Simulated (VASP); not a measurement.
# K4Ti4F15 (a cell with a defect) in VASP: further runs, part 2 of 2

VASP 6.6.1. The steps go on from the part before.

### Step 3. Molecular dynamics, PBE+D3(BJ)

Contents of INCAR:

```
SYSTEM = K4Ti4F15
PREC = Accurate ; ENCUT = 520
EDIFF = 1E-5 ; ISMEAR = -1
SIGMA = 0.05 ; LREAL = Auto
LASPH = .True. ; NELM = 100
ALGO = Normal ; ISIF = 2
LWAVE = .False. ; LCHARG = .False.
GGA = PE ; IVDW = 12
IBRION = 0 ; NSW = 40
POTIM = 2.0 ; TEBEG = 500.0
TEEND = 500.0 ; ISYM = 0
NELMIN = 4 ; RANDOM_SEED = 580583 0 0
MDALGO = 2 ; SMASS = 0
```

Contents of KPOINTS:

```
Automatic mesh
0
Gamma
  1 1 1
  0 0 0
```

Contents of POSCAR:

```
K4Ti4F15
1.0
    6.4611080000     -4.2362550000      0.0000000000
    6.4611080000      4.2362550000      0.0000000000
   -2.4976160000      0.0000000000      7.7705540000
K Ti F
4 4 15
Direct
    0.6889075000      0.6889075000      0.3417994000
    0.3110925000      0.3110925000      0.1582006000
    0.6889075000      0.6889075000      0.8417994000
    0.3110925000      0.3110925000      0.6582006000
    0.1937956000      0.8062044000      0.0000000000
    0.8062044000      0.1937956000      0.0000000000
    0.1937956000      0.8062044000      0.5000000000
    0.8062044000      0.1937956000      0.5000000000
    0.1899684000      0.5514247000      0.4370927000
    0.5514247000      0.1899684000      0.4370927000
    0.2056960000      0.7943040000      0.2500000000
    0.7943040000      0.2056960000      0.2500000000
    0.4485753000      0.8100316000      0.0629073000
    0.8100316000      0.4485753000      0.0629073000
    0.8982749000      0.8982749000      0.4509416000
    0.1017251000      0.1017251000      0.5490584000
    0.1899684000      0.5514247000      0.9370927000
    0.5514247000      0.1899684000      0.9370927000
    0.2056960000      0.7943040000      0.7500000000
    0.7943040000      0.2056960000      0.7500000000
    0.4485753000      0.8100316000      0.5629073000
    0.8100316000      0.4485753000      0.5629073000
    0.8982749000      0.8982749000      0.9509416000
```

Potentials or basis: VASP PAW PBE potentials, release 64 (K_sv, Ti_sv, F).

The run is started by

```bash
> cat potpaw_PBE.64/K_sv/POTCAR potpaw_PBE.64/Ti_sv/POTCAR potpaw_PBE.64/F/POTCAR > POTCAR
> mpirun -np 1 vasp_gam > vasp.out
```

OUTCAR:

```text
SYSTEM = K4Ti4F15
   PREC = Accurate
   ENCUT = 520
   EDIFF = 1E-5
   ISMEAR = -1
   LREAL = Auto
   LASPH = .True.
   NELM = 100
   ISIF = 2
   GGA = PE
   IVDW = 12
   IBRION = 0
   NSW = 40
   POTIM = 2.0
   TEBEG = 500.0
   ISYM = 0
   NELMIN = 4
 IVDW          = 12

 ion  position               nearest neighbor table
   1  0.689  0.689  0.342-  15 2.58  21 2.65  22 2.65  14 2.65  13 2.65
   2  0.311  0.311  0.158-  17 2.65  18 2.65   9 2.65  10 2.65
   3  0.689  0.689  0.842-  23 2.58  14 2.65  13 2.65  22 2.65  21 2.65
   4  0.311  0.311  0.658-  16 2.58  10 2.65   9 2.65  17 2.65  18 2.65
   5  0.194  0.806  0.000-  13 1.91  17 1.91  11 2.04  19 2.04  23 2.06
   6  0.806  0.194  0.000-  14 1.91  18 1.91  12 2.04  20 2.04  23 2.06
   7  0.194  0.806  0.500-   9 1.91  21 1.91  19 2.04  11 2.04  15 2.06  16 2.06
   8  0.806  0.194  0.500-  10 1.91  22 1.91  20 2.04  12 2.04  15 2.06  16 2.06
   9  0.190  0.551  0.437-   7 1.91   4 2.65   2 2.65
  10  0.551  0.190  0.437-   8 1.91   4 2.65   2 2.65
  11  0.206  0.794  0.250-   5 2.04   7 2.04
  12  0.794  0.206  0.250-   6 2.04   8 2.04
  13  0.449  0.810  0.063-   5 1.91   3 2.65   1 2.65
  14  0.810  0.449  0.063-   6 1.91   3 2.65   1 2.65
  15  0.898  0.898  0.451-   7 2.06   8 2.06   1 2.58
  16  0.102  0.102  0.549-   7 2.06   8 2.06   4 2.58
  17  0.190  0.551  0.937-   5 1.91   2 2.65   4 2.65
  18  0.551  0.190  0.937-   6 1.91   2 2.65   4 2.65
  19  0.206  0.794  0.750-   5 2.04   7 2.04
  20  0.794  0.206  0.750-   6 2.04   8 2.04
  21  0.449  0.810  0.563-   7 1.91   1 2.65   3 2.65
  22  0.810  0.449  0.563-   8 1.91   1 2.65   3 2.65
  23  0.898  0.898  0.951-   5 2.06   6 2.06   3 2.58

IMPORTANT INFORMATION: All symmetrisations will be switched off!
NOSYMM: (Re-)initialisation of all symmetry stuff for point group C_1.

----------------------------------------------------------------------------------------

                                     Primitive cell

  volume of cell :     425.3741

  direct lattice vectors                    reciprocal lattice vectors
     6.461108000 -4.236255000  0.000000000     0.077386108 -0.118028778  0.024873488
     6.461108000  4.236255000  0.000000000     0.077386108  0.118028778  0.024873488
    -2.497616000  0.000000000  7.770554000     0.000000000  0.000000000  0.128690953

  length of vectors
     7.726045108  7.726045108  8.162082770     0.143311174  0.143311174  0.128690953

  position of ions in fractional coordinates (direct lattice)
     0.688907500  0.688907500  0.341799400
     0.311092500  0.311092500  0.158200600
     0.688907500  0.688907500  0.841799400
     0.311092500  0.311092500  0.658200600
     0.193795600  0.806204400  0.000000000
     0.806204400  0.193795600  0.000000000
[... 15 lines left out ...]
     0.810031600  0.448575300  0.562907300
     0.898274900  0.898274900  0.950941600

  ion indices of the primitive-cell ions
   primitive index   ion index
                 1           1
                 2           2
                 3           3
                 4           4
                 5           5
                 6           6
[... 15 lines left out ...]
                22          22
                23          23

----------------------------------------------------------------------------------------

 KPOINTS: Automatic mesh

Automatic generation of k-mesh.
 Grid dimensions read from file:
 generate k-points for:    1    1    1

 Generating k-lattice:

  Cartesian coordinates                     Fractional coordinates (reciprocal lattice)
     0.077386108 -0.118028778  0.024873488     1.000000000  0.000000000  0.000000000
     0.077386108  0.118028778  0.024873488     0.000000000  1.000000000  0.000000000
     0.000000000  0.000000000  0.128690953     0.000000000  0.000000000  1.000000000

  Length of vectors
     0.143311174  0.143311174  0.128690953

  Shift w.r.t. Gamma in fractional coordinates (k-lattice)
     0.000000000  0.000000000  0.000000000

 Subroutine IBZKPT returns following result:
 ===========================================

 Found      1 irreducible k-points:

 Following reciprocal coordinates:
            Coordinates               Weight
  0.000000  0.000000  0.000000      1.000000
   k-points           NKPTS =      1   k-points in BZ     NKDIM =      1   number of bands    NBANDS=    113
   number of dos      NEDOS =    301   number of ions     NIONS =     23
   total plane-waves  NPLWV = 230400
   dimension x,y,z NGX =    60 NGY =   60 NGZ =   64
   dimension x,y,z NGXF=   120 NGYF=  120 NGZF=  128
   ions per type =               4   4  15
   NGX,Y,Z   is equivalent  to a cutoff of  12.91, 12.91, 13.04 a.u.
   NGXF,Y,Z  is equivalent  to a cutoff of  25.82, 25.82, 26.07 a.u.
 SYSTEM =  K4Ti4F15
   PREC   = accura    normal or accurate (medium, high low for compatibility)
   ISTART =      0    job   : 0-new  1-cont  2-samecut
   ICHARG =      2    charge: 1-file 2-atom 10-const
   ISPIN  =      1    spin polarized calculation?
   LNONCOLLINEAR =      F non collinear calculations
   LSORBIT =      F    spin-orbit coupling
   LASPH  =      T    aspherical Exc in radial PAW
   ENCUT  =  520.0 eV  38.22 Ry    6.18 a.u.  14.37 14.37 15.18*2*pi/ulx,y,z
   NELM   =    100;   NELMIN=  4; NELMDL= -5     # of ELM steps
   EDIFF  = 0.1E-04   stopping-criterion for ELM
   LREAL  =      T    real-space projection
   EDIFFG = 0.1E-03   stopping-criterion for IOM
   NSW    =     40    number of steps for IOM
   IBRION =      0    ionic relax: 0-MD 1-quasi-New 2-CG
   NFREE  =      0    steps in history (QN), initial steepest desc. (CG)
   ISIF   =      2    stress and relaxation
   ISYM   =      0    0-nonsym 1-usesym 2-fastsym
   POTIM  = 2.0000    time-step for ionic-motion
   TEBEG  =  500.0;   TEEND  = 500.0 temperature during run
   PSTRESS=    0.0 pullay stress
   NELECT =     189.0000    total number of electrons
   NUPDOWN=      -1.0000    fix difference up-down
   EMIN   =  10.00;   EMAX   =-10.00  energy-range for DOS
   EFERMI =   0.00;   METHOD = LEGACY
   ISMEAR =    -1;   SIGMA  =   0.05  broadening in eV -4-tet -1-fermi 0-gaus
   EFERMI_NEDOS =   21; number of points for ismear=-14 and -15
   IALGO  =     38    algorithm
   IMIX   =      4    mixing-type and parameters
     AMIX     =   0.40;   BMIX     =  1.00
     AMIX_MAG =   1.60;   BMIX_MAG =  1.00
  volume/ion in A,a.u.               =      18.49       124.81
  Fermi-wavevector in a.u.,A,eV,Ry     =   1.249219  2.360681 21.232529  1.560547
  Thomas-Fermi vector in A             =   2.383269
   LORBIT       =      0    0 simple, 1 ext, 2 COOP (PROOUT), +10 PAW based schemes
   GGA     = PE    functional components
   LHFCALC =     F    Hartree Fock is set to
   AEXX    =    0.0000 exact exchange contribution
   IVDW    =    12    specifies the selected vdW correction
   LEPSILON=     F    determine dielectric tensor
   LRPA    =     F    only Hartree local field effects (RPA)
 molecular dynamics for ions
 non-spin polarized calculation
  energy-cutoff  :      520.00
  volume of cell :      425.37
 maximum number of plane-waves:      5723
 NGX is ok and might be reduce to    60
   NGX = 29   NGY = 29   NGZ = 31

--------------------------------------- Ionic step        1  -------------------------------------------

 number of electron     188.9999989 magnetization

 Free energy of the ion-electron system (eV)
  ---------------------------------------------------
  ext. energy  EPLUGINS =         0.00000000
  ---------------------------------------------------
  free energy    TOTEN  =      -132.85736345 eV

  energy without entropy =     -132.64323993  energy(sigma->0) =     -132.75030169

------------------------ aborting loop because EDIFF is reached ----------------------------------------

 Edisp (eV)   -2.66709

 E8    (eV) :    -1.1258
[... 194 lines left out ...]
  ENERGY OF THE ELECTRON-ION-THERMOSTAT SYSTEM (eV)
  ---------------------------------------------------
% ion-electron   TOTEN  =      -135.429294  see above
  kinetic energy EKIN   =         1.328205
  kin. lattice  EKIN_LAT=         0.000000  (temperature  467.06 K)
  nose potential ES     =        -0.001099
  nose kinetic   EPS    =         0.000041
  ---------------------------------------------------
  total energy   ETOTAL =      -134.102148 eV

[... ionic steps 4 to 37 ...]

--------------------------------------- Ionic step       38  -------------------------------------------

 number of electron     189.0000005 magnetization

------------------------ aborting loop because EDIFF is reached ----------------------------------------
[... 137 lines left out ...]
--------------------------------------- Ionic step       40  -------------------------------------------

 number of electron     189.0000007 magnetization

 Free energy of the ion-electron system (eV)
  ---------------------------------------------------
  ext. energy  EPLUGINS =         0.00000000
  ---------------------------------------------------
  free energy    TOTEN  =      -131.55371558 eV

  energy without entropy =     -131.38750393  energy(sigma->0) =     -131.47060975

 E-fermi :   2.3026     XC(G=0):  -8.0013

 val. band max:        2.2031095450   @ k =   0.0000   0.0000   0.0000
 cond. band min:       2.3354796732   @ k =   0.0000   0.0000   0.0000
 fundamental gap:      0.1323701281
 Fermi energy:         2.3025812458

 k-point     1 :       0.0000    0.0000    0.0000
  band No.  band energies     occupation
      1     -56.9010      2.00000
      2     -56.8901      2.00000
      3     -56.4379      2.00000
      4     -56.2760      2.00000
      5     -33.6988      2.00000
      6     -33.4859      2.00000
[... 98 lines left out ...]
    105       3.4857      0.00000
    106       3.5748      0.00000
 [bands above 106 left out]

------------------------ aborting loop because EDIFF is reached ----------------------------------------

 Edisp (eV)   -2.67967

 E8    (eV) :    -1.1324
[... 52 lines left out ...]
  ENERGY OF THE ELECTRON-ION-THERMOSTAT SYSTEM (eV)
  ---------------------------------------------------
% ion-electron   TOTEN  =      -134.233390  see above
  kinetic energy EKIN   =         1.467182
  kin. lattice  EKIN_LAT=         0.000000  (temperature  515.93 K)
  nose potential ES     =        -1.398118
  nose kinetic   EPS    =         0.060899
  ---------------------------------------------------
  total energy   ETOTAL =      -134.103427 eV
```

Wall time 20 min (1 thread of Intel Xeon 6975P-C (Granite Rapids), shared host); peak memory 0.62 GiB.

Results:

| Property | Result |
| --- | --- |
| Dispersion energy per atom | -0.117 eV |

The path:
```csv
step,potential energy change (eV),largest force (eV/Å),pressure (GPa),volume (Å³),temperature (K)
1,0.0000,1.0714,-2.41,425.37,498
2,0.0353,1.0921,-2.56,425.37,488
3,0.0952,1.1058,-2.65,425.37,467
4,0.1753,1.1810,-2.68,425.37,440
5,0.2704,1.5278,-2.76,425.37,409
6,0.3744,1.8231,-2.75,425.37,376
7,0.4804,2.0726,-2.71,425.37,345
8,0.5820,2.2539,-2.64,425.37,317
9,0.6725,2.3492,-2.60,425.37,295
10,0.7476,2.3423,-2.62,425.37,281
11,0.8044,2.2559,-2.58,425.37,276
12,0.8421,2.0842,-2.55,425.37,280
13,0.8625,1.8542,-2.51,425.37,295
14,0.8692,1.6768,-2.50,425.37,318
15,0.8672,1.7408,-2.43,425.37,350
16,0.8614,1.8003,-2.42,425.37,390
17,0.8566,1.8328,-2.29,425.37,435
18,0.8557,1.8381,-2.20,425.37,486
19,0.8596,1.9602,-2.06,425.37,541
20,0.8680,2.2103,-1.90,425.37,600
21,0.8799,2.3847,-1.72,425.37,661
22,0.8953,2.4552,-1.51,425.37,721
23,0.9161,2.4214,-1.35,425.37,777
24,0.9457,2.2932,-1.19,425.37,823
25,0.9888,2.2244,-1.05,425.37,853
26,1.0494,2.3702,-0.86,425.37,864
27,1.1288,2.4265,-0.74,425.37,852
28,1.2251,2.3726,-0.62,425.37,820
29,1.3329,2.2561,-0.50,425.37,770
30,1.4444,2.3945,-0.46,425.37,711
31,1.5504,2.6992,-0.42,425.37,648
32,1.6419,2.8794,-0.43,425.37,587
33,1.7101,2.9420,-0.43,425.37,535
34,1.7477,2.9654,-0.49,425.37,495
35,1.7492,3.2371,-0.58,425.37,470
36,1.7130,3.3991,-0.68,425.37,459
37,1.6413,3.4271,-0.81,425.37,461
38,1.5404,3.3156,-0.93,425.37,474
39,1.4198,3.0865,-1.05,425.37,494
40,1.2911,2.7756,-1.14,425.37,516
```

### Step 4. Single point, PBE+D3(BJ)

Contents of INCAR:

```
SYSTEM = K4Ti4F15
PREC = Accurate
ENCUT = 520
EDIFF = 1E-6
ISMEAR = -1
SIGMA = 0.05
LREAL = Auto
LASPH = .True.
NELM = 100
ALGO = Normal
ISIF = 2
LWAVE = .False.
LCHARG = .False.
GGA = PE
IVDW = 12
NBANDS = 112
```

Contents of KPOINTS:

```
regular mesh
0
Gamma
  1 1 1
  0 0 0
```

Contents of POSCAR:

```
K4Ti4F15
1.0
    6.4611080000     -4.2362550000      0.0000000000
    6.4611080000      4.2362550000      0.0000000000
   -2.4976160000      0.0000000000      7.7705540000
K Ti F
4 4 15
Direct
    0.7647941078      0.6825280497      0.3834475637
    0.3420223216      0.2966992710      0.1856366998
    0.6402905526      0.6313203655      0.8438909246
    0.2888482527      0.3260509235      0.6676486644
    0.1351488508      0.8135310539     -0.0304997559
    0.8530427661      0.1473250980      0.0145678159
    0.1566048338      0.8407940528      0.4868250063
    0.8496030031      0.1865173296      0.5233732370
    0.2248796957      0.5660772864      0.4386817208
    0.5949684378      0.1950633329      0.4852549767
    0.1976600945      0.8329617937      0.2525045190
    0.7964565549      0.2372126000      0.2616287076
    0.3326665881      0.9134625978     -0.0040537650
    0.9640536300      0.3358100516      0.0749753492
    0.8796045469      0.9053584262      0.3571560020
    0.1119035675      0.1183007273      0.4633517765
    0.0877508294      0.5858794831      0.9495848044
    0.5580509902      0.2274995952      0.9431502567
    0.1091416839      0.8115073347      0.7153672698
    0.8367694122      0.1902313733      0.7688383608
    0.4097936485      0.8207698527      0.5735884468
    0.9065057868      0.4165683303      0.6367370975
    0.8281671534      0.9018643223      0.8827298543
```

The run is started by

```bash
> cat potpaw_PBE.64/K_sv/POTCAR potpaw_PBE.64/Ti_sv/POTCAR potpaw_PBE.64/F/POTCAR > POTCAR
> mpirun -np 1 vasp_gam > vasp.out
```

Run time: 80 s. Hardware: 1 thread of Intel Xeon 6975P-C (Granite Rapids), shared host; peak memory 0.47 GiB.

The run converged. Its results:

```yaml
Free_energy: -134.1773 eV
Pressure: -2.6 GPa
Largest_force: 1.558 eV/Å
Band_gap_on_the_k_mesh: none (metal or under the smearing width)
Dispersion_energy_per_atom: -0.118 eV
```

Forces on the atoms (eV/Å):
```
K   -1.176 -0.201  0.244
K   -0.038 -0.087 -0.349
K    0.529 -0.093 -0.019
K    0.083 -0.139  0.199
Ti   0.250  1.178  0.530
Ti  -0.518  1.423 -0.364
Ti   0.837  0.512 -0.630
Ti   0.413 -0.719 -0.187
F   -0.493  0.368  0.044
F   -0.063  0.359 -0.169
F   -0.207 -0.700 -1.170
F   -0.174  0.102  0.018
F   -0.466 -0.371  0.237
F   -0.043 -0.001  0.168
F    0.807  0.010  0.425
F   -0.569 -0.041  0.533
F    0.225 -0.397  0.214
F    0.477 -0.251  0.346
F    0.119 -0.413 -0.171
F    0.147 -0.244 -0.144
F    0.312 -0.384  0.539
F   -0.401  0.503 -0.680
F   -0.051 -0.415  0.387
```

Stress tensor (GPa, compression positive):
```
-1.29  0.47  0.84
 0.47 -2.49 -0.01
 0.84 -0.01 -4.16
```

Levels at points of the mesh, in eV from the Fermi level:
```tsv
k point	band 92	band 93	band 94	band 95	band 96	band 97
(0.00, 0.00, 0.00)	-4.44	-0.82	-0.54	0.01	0.16	0.32
```

Caveat: an odd number of electrons without spin polarisation forces a metal; a magnetic or distorted state may lie lower; semilocal functionals often make such compounds metallic where correlation or magnetic order opens a gap, which also shifts bond lengths.
